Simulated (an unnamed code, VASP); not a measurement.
# Cu2O (Cuprite): VASP beside the unnamed code

Wanted: the spread between two codes on one cell, functional and k mesh. The cell is taken from a series of VASP runs on this material, whose earlier steps may have relaxed, scaled or displaced it; both programs get it as it stands.

Calculated with the unnamed code; plane waves, with VASP 6.6.1 beside it; single point at PBE and band structure at PBE.

## (1) Starting point

Symmetry: Pn-3m, No. 224, cubic system. Conventional cell: a = 4.308 Å, b = 4.308 Å, c = 4.308 Å, α = 90.00°, β = 90.00°, γ = 90.00°. Nearest to Cu lie 2 O at 1.87 Å. Nearest to O lie 4 Cu at 1.87 Å. Farther neighbours and most contacts between anions are not listed.

## (2) VASP: single point, PBE

With cell and atoms fixed, the geometry can't cause a difference; cores, projectors, grids and the points listed under the comparison can.

Lines of VASP's logs that name or quote its potential files are left out.

Input file INCAR:

```
SYSTEM = Cu2O
PREC = Accurate
ENCUT = 520
EDIFF = 1E-06
NELM = 100
ISMEAR = 0
SIGMA = 0.05
LREAL = .FALSE.
ALGO = Normal
GGA = PE
NBANDS = 34
LASPH = .TRUE.
LORBIT = 11
LWAVE = .FALSE.
LCHARG = .TRUE.
ISIF = 2
LELF = .TRUE.
LVHAR = .TRUE.
```

Input file POSCAR:

```
Cu2O
1.0
    4.3078385414      0.0000000000      0.0000000000
    0.0000000000      4.3078385414      0.0000000000
    0.0000000000      0.0000000000      4.3078385414
Cu O
4 2
Direct
    0.2500000000      0.2500000000      0.2500000000
    0.2500000000      0.7500000000      0.7500000000
    0.7500000000      0.7500000000      0.2500000000
    0.7500000000      0.2500000000      0.7500000000
    0.0000000000      0.0000000000      0.0000000000
    0.5000000000      0.5000000000      0.5000000000
```

Input file KPOINTS:

```
Automatic mesh
0
Gamma
5 5 5
0 0 0
```

Potentials, in the order of the species: Cu and O (PBE family, release 64).

The run is started by

```sh
mpirun -np 4 vasp_std
```

Numbers of over 12 decimals in the logs are rounded to 6 here.

Output:

```text
[banner, memory and clock lines left out]
running    4 mpi-ranks, on    1 nodes
 distrk:  each k-point on    4 cores,    1 groups
 distr:  one band on    1 cores,    4 groups

 POSCAR found type information on POSCAR CuO
 POSCAR found :  2 types and       6 ions
 LDA part: xc-table for (Slater+PW92), standard interpolation
|                                                                             |
|           W    W    AA    RRRRR   N    N  II  N    N   GGGG   !!!           |
|           W    W   A  A   R    R  NN   N  II  NN   N  G    G  !!!           |
|           W    W  A    A  R    R  N N  N  II  N N  N  G       !!!           |
|           W WW W  AAAAAA  RRRRR   N  N N  II  N  N N  G  GGG   !            |
|           WW  WW  A    A  R   R   N   NN  II  N   NN  G    G                |
|           W    W  A    A  R    R  N    N  II  N    N   GGGG   !!!           |
|                                                                             |
|     The number of bands has been changed from the values supplied in        |
|     The orbitals not found in the WAVECAR file will be initialized with     |
|     random numbers, which is usually adequate. For correlated               |
|     calculations, however, you should redo the groundstate calculation.     |
|     I found NBANDS = 34. Now, NBANDS = 36.                                  |
|                                                                             |

 POSCAR, INCAR and KPOINTS ok, starting setup
 FFT: planning ... GRIDC
 FFT: planning ... GRID_SOFT
 FFT: planning ... GRID
 WAVECAR not read
 entering main loop
       N       E                     dE             d eps       ncg     rms          rms(c)
DAV:   1     0.537123860057E+03    0.53712E+03   -0.25269E+04   720   0.241E+03
DAV:   2     0.594380703278E+02   -0.47769E+03   -0.45706E+03   720   0.456E+02
DAV:   3    -0.276672047380E+02   -0.87105E+02   -0.83152E+02   944   0.215E+02
DAV:   4    -0.332723762058E+02   -0.56052E+01   -0.55177E+01  1080   0.603E+01
DAV:   5    -0.333367961449E+02   -0.64420E-01   -0.64380E-01   956   0.775E+00    0.183E+01
DAV:   6    -0.305625495399E+02    0.27742E+01   -0.54992E+01   952   0.136E+02    0.126E+01
DAV:   7    -0.272190540753E+02    0.33435E+01   -0.14021E+01   924   0.894E+01    0.319E+00
DAV:   8    -0.273168434322E+02   -0.97789E-01   -0.17667E+00   868   0.752E+00    0.159E+00
DAV:   9    -0.272952274095E+02    0.21616E-01   -0.10742E-01   960   0.424E+00    0.694E-01
DAV:  10    -0.272878367844E+02    0.73906E-02   -0.43398E-02  1004   0.327E+00    0.289E-01
DAV:  11    -0.272867703655E+02    0.10664E-02   -0.70436E-03  1112   0.952E-01    0.781E-02
DAV:  12    -0.272866807092E+02    0.89656E-04   -0.96240E-04   912   0.316E-01    0.211E-02
DAV:  13    -0.272866917143E+02   -0.11005E-04   -0.13057E-04   976   0.173E-01    0.979E-03
DAV:  14    -0.272866902678E+02    0.14465E-05   -0.12894E-05   800   0.734E-02    0.227E-03
DAV:  15    -0.272866902155E+02    0.52278E-07   -0.19431E-06   484   0.179E-02
   1 F= -.27286690E+02 E0= -.27286690E+02  d E =-.399611E-11
```

Parts of OUTCAR (step 2):

```text
ion  position               nearest neighbor table
   1  0.250  0.250  0.250-   5 1.87   6 1.87
   2  0.250  0.750  0.750-   5 1.87   6 1.87
   3  0.750  0.750  0.250-   5 1.87   6 1.87
   4  0.750  0.250  0.750-   5 1.87   6 1.87
   5  0.000  0.000  0.000-   1 1.87   2 1.87   3 1.87   4 1.87
   6  0.500  0.500  0.500-   1 1.87   2 1.87   3 1.87   4 1.87

  LATTYP: Found a simple cubic cell.
 ALAT       =     4.3078385414

 Subroutine GETGRP returns: Found 48 space group operations
 (whereof 24 operations were pure point group operations)

The static configuration has the point symmetry T_d .
 The point group associated with its full space group is O_h .

 Found     10 irreducible k-points:

   k-points           NKPTS =     10   k-points in BZ     NKDIM =     10   number of bands    NBANDS=     36

   dimension x,y,z NGX =    32 NGY =   32 NGZ =   32
   dimension x,y,z NGXF=    64 NGYF=   64 NGZF=   64

   ENCUT  =  520.0 eV  38.22 Ry    6.18 a.u.   8.01  8.01  8.01*2*pi/ulx,y,z

   NELECT =      56.0000    total number of electrons

 k-points in reciprocal lattice and weights: Automatic mesh
   0.00000000  0.00000000  0.00000000       0.008
   0.20000000  0.00000000  0.00000000       0.048
   0.40000000  0.00000000  0.00000000       0.048
   0.20000000  0.20000000  0.00000000       0.096
   0.40000000  0.20000000  0.00000000       0.192
   0.40000000  0.40000000  0.00000000       0.096
   0.20000000  0.20000000  0.20000000       0.064
   0.40000000  0.20000000  0.20000000       0.192
   0.40000000  0.40000000  0.20000000       0.192
   0.40000000  0.40000000  0.40000000       0.064

 average (electrostatic) potential at core
       1 -66.3125       2 -66.3125       3 -66.3125       4 -66.3125       5 -72.2049
       6 -72.2049

 E-fermi :   4.6599

 k-point     1 :       0.0000    0.0000    0.0000
  band No.  band energies     occupation
    ...
     24       2.9074      2.00000
     25       2.9074      2.00000
     26       4.4049      2.00000
     27       4.4049      2.00000
     28       4.4049      2.00000
     29       4.8711      0.00000
     30       5.7691      0.00000
     31       5.7691      0.00000
     32      12.1532      0.00000
     33      12.1532      0.00000
    ...

 k-point     2 :       0.2000    0.0000    0.0000
  band No.  band energies     occupation
    ...
     24       2.8873      2.00000
     25       2.8873      2.00000
     26       3.4168      2.00000
     27       4.3130      2.00000
     28       4.3130      2.00000
     29       5.2140      0.00000
     30       6.3505      0.00000
     31       6.7811      0.00000
     32      11.6427      0.00000
     33      11.9418      0.00000
    ...

 k-point     3 :       0.4000    0.0000    0.0000
  band No.  band energies     occupation
    ...
     24       2.8064      2.00000
     25       3.1820      2.00000
     26       3.1820      2.00000
     27       4.0916      2.00000
     28       4.0916      2.00000
     29       6.0953      0.00000
     30       6.9959      0.00000
     31       7.7560      0.00000
     32       9.6728      0.00000
     33      11.7032      0.00000
    ...

  Total       -0.0187519     -0.0187519     -0.0187519      0.0000000      0.0000000      0.0000000
  in kB       -0.3758173     -0.3758173     -0.3758173      0.0000000      0.0000000      0.0000000
  external PRESSURE =      -0.3758173 kB  Pullay stress =       0.0000000 kB

  energy-cutoff  :      520.00
  volume of cell :       79.94
      direct lattice vectors                 reciprocal lattice vectors
     4.307838541  0.000000000  0.000000000     0.232134977  0.000000000  0.000000000
     0.000000000  4.307838541  0.000000000     0.000000000  0.232134977  0.000000000
     0.000000000  0.000000000  4.307838541     0.000000000  0.000000000  0.232134977

 POSITION                                       TOTAL-FORCE (eV/Angst)
 -----------------------------------------------------------------------------------
      1.07696      1.07696      1.07696        -0.000000     -0.000000      0.000000
      1.07696      3.23088      3.23088        -0.000000     -0.000000     -0.000000
      3.23088      3.23088      1.07696        -0.000000      0.000000     -0.000000
      3.23088      1.07696      3.23088         0.000000      0.000000      0.000000
      0.00000      0.00000      0.00000         0.000000     -0.000000     -0.000000
      2.15392      2.15392      2.15392         0.000000     -0.000000     -0.000000
 -----------------------------------------------------------------------------------
    total drift:                               -0.000000      0.000000      0.000000

  FREE ENERGIE OF THE ION-ELECTRON SYSTEM (eV)
  ---------------------------------------------------
  free  energy   TOTEN  =       -27.2866902155 eV

  energy  without entropy=      -27.2866902155  energy(sigma->0) =      -27.28669022

 total charge
# of ion       s       p       d       tot
------------------------------------------
    1        0.414   0.305   9.224   9.943
    2        0.414   0.305   9.224   9.943
    3        0.414   0.305   9.224   9.943
    4        0.414   0.305   9.224   9.943
    5        1.544   3.466   0.000   5.010
    6        1.544   3.466   0.000   5.010
--------------------------------------------------
tot          4.744   8.152  36.897  49.793

[... 3 further parts left out ...]
```

This run has no spin polarisation, so a moment on Cu, if there is one, isn't seen.

## (3) the unnamed code: single point, PBE

The unnamed code runs on its default PAW (the set named soft_2) files.

The same cell, functional, mesh and smearing now go to the unnamed code, which takes its cutoff from its data sets.

Input file input.yaml:

```yaml
crystal:
  lattice:
    - [4.3078385414, 0.0, 0.0]
    - [0.0, 4.3078385414, 0.0]
    - [0.0, 0.0, 4.3078385414]
  atoms:
    - { symbol: Cu, position: [0.25, 0.25, 0.25] }
    - { symbol: Cu, position: [0.25, 0.75, 0.75] }
    - { symbol: Cu, position: [0.75, 0.75, 0.25] }
    - { symbol: Cu, position: [0.75, 0.25, 0.75] }
    - { symbol: O, position: [0.0, 0.0, 0.0] }
    - { symbol: O, position: [0.5, 0.5, 0.5] }
hamiltonian:
  xc: pbe
  pseudopotentials: { kind: paw }
kpoints:
  mp_grid: { grid: [5, 5, 5] }
scf:
  occupations: { method: gaussian, width: 0.05 }
  n_extra_bands: 5
output:
  forces: true
  stress: true
  eigenvalues: true
```

The run is started by

```sh
dft run input.yaml --threads 4 --pin off --max-ram 9216MiB --backend cpu --events-out ev --progress --plain --runs-dir out
```

Output:

```text
scf.n_extra_bands = 5 over 44 filled bands (N_el = 88.0): the run solves 49 bands
Engine: dft, aarch64-unknown-linux-gnu
Pseudopotentials: kind: paw
Pseudopotential: Cu, paw, valence charge 19, recommended cutoff 420 eV (normal), Cu.paw
Pseudopotential: O, paw, valence charge 6, recommended cutoff 420 eV (normal), O.paw
Functional definition: PBE
  parameter kappa = 0.804
  parameter beta = 0.066725
  exchange = pbe_x(kappa = kappa, mu = beta*pi^2/3)
  correlation = pbe_c(beta = beta)
Crystal: 6 atoms, lattice volume = 79.943 Å³
Basis set: ecut = 420 eV, 1551 PW (Γ), exchange–correlation on 60×60×60 points (8 copies of the dense FFT grid, shifted against one another)
Bands: 49, of which v1, the nominal top of the filled ones, is band 44 counted from 1 (43 counted from 0)
Symmetry: 48 space group operations
Space group: Pn-3m (ITA 224), of the structure as read, at distance tolerance 4.3e-5 Å
k-points: 10 of 125
Non-local potential: Cu, projectors of the file, l = 0: 3, l = 1: 2, l = 2: 3, l = 3: 1
Non-local potential: O, projectors of the file, l = 0: 2, l = 1: 2, l = 2: 1
PAW form: soft (Blöchl's): semilocal exchange-correlation on the pseudo side does not see the compensation charge
PAW one-centre angular grid: Cu, 590 points (default); XC on 64 Gauss nodes
PAW one-centre angular grid: O, 110 points (default); XC on 64 Gauss nodes
Initial density: superposition of atomic densities (neutral atoms: chi_scale 0, normalization atom), corrected by the library's trained network
Initial wavefunctions: pseudopotential atomic-orbital guess
Functional: x = pbe(κ = 0.804, μ = 0.219515), c = pbe(β = 0.066725)
SCF iter   1: F=—  HF=-27632.987145 eV  |F-HF|=—  |Δ(HF+E_count)|=         —  Δρ=1.60e-3  dr2=8.95e-4  ethr=1.77e-3  ⟨swp⟩=6.1  Hψ=1791  notcnv=0
preconditioner: auto → Resta (q_TF=auto, 2.772 Å⁻¹)  ε∞=17.3  [insulator: Δε(μ)=0.464 eV  Ē_g=7.690 eV  σ=0.050 eV  W_gap=1.00  n_scr=26 (ndim 8)  ℏωp=31.1 eV  f_vac=0.024  D(μ)=0.00/eV (n_scr^D=0)  ε∞_Penn≈17.3]
SCF iter   2: F=—  HF=-27632.987602 eV  |F-HF|=—  |Δ(HF+E_count)|=   4.58e-4  Δρ=6.52e-4  dr2=1.70e-4  ethr=1.02e-6  ⟨swp⟩=2.9  Hψ=1012  notcnv=0
SCF iter   3: F=—  HF=-27632.987777 eV  |F-HF|=—  |Δ(HF+E_count)|=   1.75e-4  Δρ=7.57e-4  dr2=2.60e-4  ethr=1.94e-7  ⟨swp⟩=2.0  Hψ=921  notcnv=0
SCF iter   4: F=—  HF=-27632.987786 eV  |F-HF|=—  |Δ(HF+E_count)|=   8.87e-6  Δρ=1.44e-4  dr2=1.17e-5  ethr=1.94e-7  ⟨swp⟩=2.0  Hψ=691  notcnv=0
SCF iter   5: F=—  HF=-27632.987639 eV  |F-HF|=—  |Δ(HF+E_count)|=   1.47e-4  Δρ=1.16e-4  dr2=1.03e-5  ethr=1.33e-8  ⟨swp⟩=2.0  Hψ=761  notcnv=0
SCF iter   6: F=—  HF=-27632.987638 eV  |F-HF|=—  |Δ(HF+E_count)|=   1.89e-6  Δρ=4.05e-5  dr2=1.18e-6  ethr=1.17e-8  ⟨swp⟩=2.0  Hψ=758  notcnv=0
SCF iter   7: F=—  HF=-27632.987637 eV  |F-HF|=—  |Δ(HF+E_count)|=   7.14e-8  Δρ=1.72e-5  dr2=1.20e-7  ethr=1.34e-9  ⟨swp⟩=2.0  Hψ=717  notcnv=0
SCF iter   8: F=-27632.987638 eV  HF=-27632.987638 eV  |F-HF|=1.47e-8  |Δ(HF+E_count)|=   1.00e-7  Δρ=9.82e-6  dr2=4.19e-8  ethr=1.14e-10  ⟨swp⟩=5.9  Hψ=1702  notcnv=0
SCF 1 converged in 8 iterations: F = -27632.987638 eV  dr2 = 4.19e-8
  greatest PAW one-centre occupation: 1.000 electrons in one spin orbital (limit 2), on the Cu atom at site 3 (counted from 0), in its partial waves of l = 0
SCF converged after 8 iterations
Free energy (F): -27632.987638 eV
Harris-Foulkes:  -27632.987638 eV  (|F-HF|=1.47e-8)
Internal energy: -27632.987638 eV  (E = F + TS)
E sigma→0 (E₀):  -27632.987638 eV
Fermi energy:    10.658169 eV
--- Per-component energies (eV) ---
  E_band       = -1869.463602
  E_kinetic    = 1542.662836
  E_local      = -19972.761684  (includes V_loc(G=0)·N_el)
  E_nonlocal   = 1677.645522
  E_hartree    = 8714.439513
  E_xc         = -497.567328
  E_vxc        = -639.507166  (∫ρ·V_xc dr)
  E_paw        = -6983.192094  (= ΣΔE_a)
  E_vpaw       = -1906.413134  (= ΣTr[D̂ρ^β])
  E_aug_tail   = 0.005634  (compensation charges beyond the density's cutoff)
  E_ewald      = -12114.220038
  E_smearing   = -0.000000  (= −TS)
  E_closure    = 0.000000  (closes the sum)
  Σ components = -27632.987638   (vs F -27632.987638, Δ=0.00e0)
--- Forces (eV/Å), atoms counted from 1 ---
  atom   1  Cu     0.00000000    -0.00000000     0.00000000
  atom   2  Cu     0.00000000    -0.00000000     0.00000000
  atom   3  Cu     0.00000000     0.00000000    -0.00000000
  atom   4  Cu     0.00000000    -0.00000000     0.00000000
  atom   5  O      0.00000000     0.00000000     0.00000000
  atom   6  O      0.00000000     0.00000000    -0.00000000
  max |Σ_I F_I| component: 2.31e-18 eV/Å
--- Stress (GPa, compression-positive) ---
       -0.693309       0.000000       0.000000
        0.000000      -0.693309       0.000000
        0.000000       0.000000      -0.693309
  P = ⅓ Tr σ = -0.6933 GPa (-6.933 kbar)
--- Band table (eV; the first three rows and the last of 10) ---
  k-point 0: bands = [... 40 lower, 8.9457, 10.4244, 10.4244, 10.4244, 10.8862, 11.7502, 11.7502, 18.1334, ... 1 higher]
  k-point 1: bands = [... 40 lower, 8.9202, 9.4261, 10.3318, 10.3318, 11.2258, 12.3363, 12.7750, 17.6237, ... 1 higher]
  k-point 2: bands = [... 40 lower, 9.2013, 9.2013, 10.1095, 10.1095, 12.1007, 12.9958, 13.7457, 15.6621, ... 1 higher]
  k-point 9: bands = [... 40 lower, 9.5192, 9.6052, 9.7978, 9.7978, 12.8593, 13.1546, 13.1546, 14.6584, ... 1 higher]
```

The job ended after 0.92 s (4 threads of Arm Neoverse V1, shared host; peak memory 0.38 GiB).

Reading the cycles: dr2 is the Hartree energy of the density residual (eV), the measure of convergence; HF is the Harris–Foulkes estimate of the energy, which meets the free energy F at convergence.

The run ends at a pressure of -0.69 GPa.

## (4) Differences

Known differences besides the potentials themselves: the data sets hold 88 valence electrons in the unnamed code (default PAW (the set named soft_2) files) and 56 in VASP; the cutoff is 420 eV in the unnamed code and 520 eV in VASP. Total energies have different zeros and are not compared.

The two programs side by side:

```csv
quantity,unnamed code,VASP,difference
pressure (GPa),-0.69,-0.04,-0.66
pressure without the unnamed code's Pulay correction (GPa),-1.08,-0.04,-1.05
gap on the k mesh (eV),0.462,0.466,-0.004
```

A gap on the mesh is an upper bound, since the band edges may lie between its points. The unnamed code's pressure holds a Pulay correction of 0.39 GPa; VASP's holds none.

## (5) Other set-ups

Further runs change the set-up of one program: the unnamed code's method, potentials or start, or VASP's data sets, cutoff or form of LDA. The table gives the unnamed code less VASP for each quantity, since a change that brings one quantity closer may part another.

```csv
run,pressure (GPa),gap on the k mesh (eV)
as above,-0.66,-0.0044
The unnamed code's all-electron LAPW method,-0.67,-1.8e-4
```

The further unnamed-code run took 12 s on 4 threads of Arm Neoverse V1, shared host.

## (6) the unnamed code: band structure, PBE

Levels along a path test the potential and the projectors away from the mesh points.

The cell is taken from a series of VASP runs on this material, whose earlier steps may have relaxed, scaled or displaced it; both programs get it as it stands.

input.yaml, the sections that differ from step 3:

```yaml
kpoints:
  mp_grid: { grid: [5, 5, 5] }
  band_path:
    path:
      - [0.0, 0.0, 0.0]
      - [0.0, 0.1, 0.0]
      - [0.0, 0.2, 0.0]
      - [0.0, 0.3, 0.0]
      - [0.0, 0.43333, 0.0]
      - [0.0, 0.5, 0.0]
      - [0.1, 0.5, 0.0]
      - [0.2, 0.5, 0.0]
      - [0.33333, 0.5, 0.0]
      - [0.43333, 0.5, 0.0]
      - [0.5, 0.5, 0.0]
      - [0.36667, 0.36667, 0.0]
      - [0.26667, 0.26667, 0.0]
      - [0.16667, 0.16667, 0.0]
      - [0.06667, 0.06667, 0.0]
      - [0.03333, 0.03333, 0.03333]
      - [0.13333, 0.13333, 0.13333]
      - [0.23333, 0.23333, 0.23333]
      - [0.33333, 0.33333, 0.33333]
      - [0.46667, 0.46667, 0.46667]
      - [0.46667, 0.5, 0.46667]
      - [0.36667, 0.5, 0.36667]
      - [0.23333, 0.5, 0.23333]
      - [0.13333, 0.5, 0.13333]
      - [0.03333, 0.5, 0.03333]
      - [0.5, 0.5, 0.03333]
      - [0.5, 0.5, 0.16667]
      - [0.5, 0.5, 0.26667]
      - [0.5, 0.5, 0.36667]
      - [0.5, 0.5, 0.5]
    npoints: 1
scf:
  occupations: { method: gaussian, width: 0.05 }
  n_extra_bands: 9
# crystal, hamiltonian, output: as in step 3
```

Output:

```text
[...]
Crystal: 6 atoms, lattice volume = 79.943 Å³
Basis set: ecut = 420 eV, 1551 PW (Γ), exchange–correlation on 60×60×60 points (8 copies of the dense FFT grid, shifted against one another)
Bands: 53, of which v1, the nominal top of the filled ones, is band 44 counted from 1 (43 counted from 0)
Symmetry: 48 space group operations
[...]
k-points: 10 of 125
[...]
k-point 0: bands = [... 40 lower, 8.9457, 10.4244, 10.4244, 10.4244, 10.8861, 11.7502, 11.7502, 18.1333, ... 5 higher]
  k-point 1: bands = [... 40 lower, 8.9202, 9.4261, 10.3318, 10.3318, 11.2258, 12.3363, 12.7750, 17.6237, ... 5 higher]
  k-point 2: bands = [... 40 lower, 9.2013, 9.2013, 10.1094, 10.1094, 12.1007, 12.9958, 13.7457, 15.6621, ... 5 higher]
  k-point 9: bands = [... 40 lower, 9.5192, 9.6052, 9.7978, 9.7978, 12.8593, 13.1546, 13.1546, 14.6583, ... 5 higher]
[key lines of the parts left out:]
SCF converged after 8 iterations
Free energy (F): -27632.987638 eV
Fermi energy:    10.658159 eV
P = ⅓ Tr σ = -0.6933 GPa (-6.933 kbar)
```

Run time: 1.8 s. Hardware: 4 threads; peak memory 0.39 GiB; 6.2 s of CPU time.

(Part 1 of 2 ends here.)

[Lines on the potential files, build, host, timing and source positions are cut from VASP's logs without a mark.]

[Logs are printed without paths, hosts, clocks, repeated set-up lines and the standing remarks that a program may print on its own settings, such as how far it seeks lower states.]

[Hosts, paths, dates, database ids (printed as entryN), source tags and the programs' standing remarks are cut or masked in the printed files.]
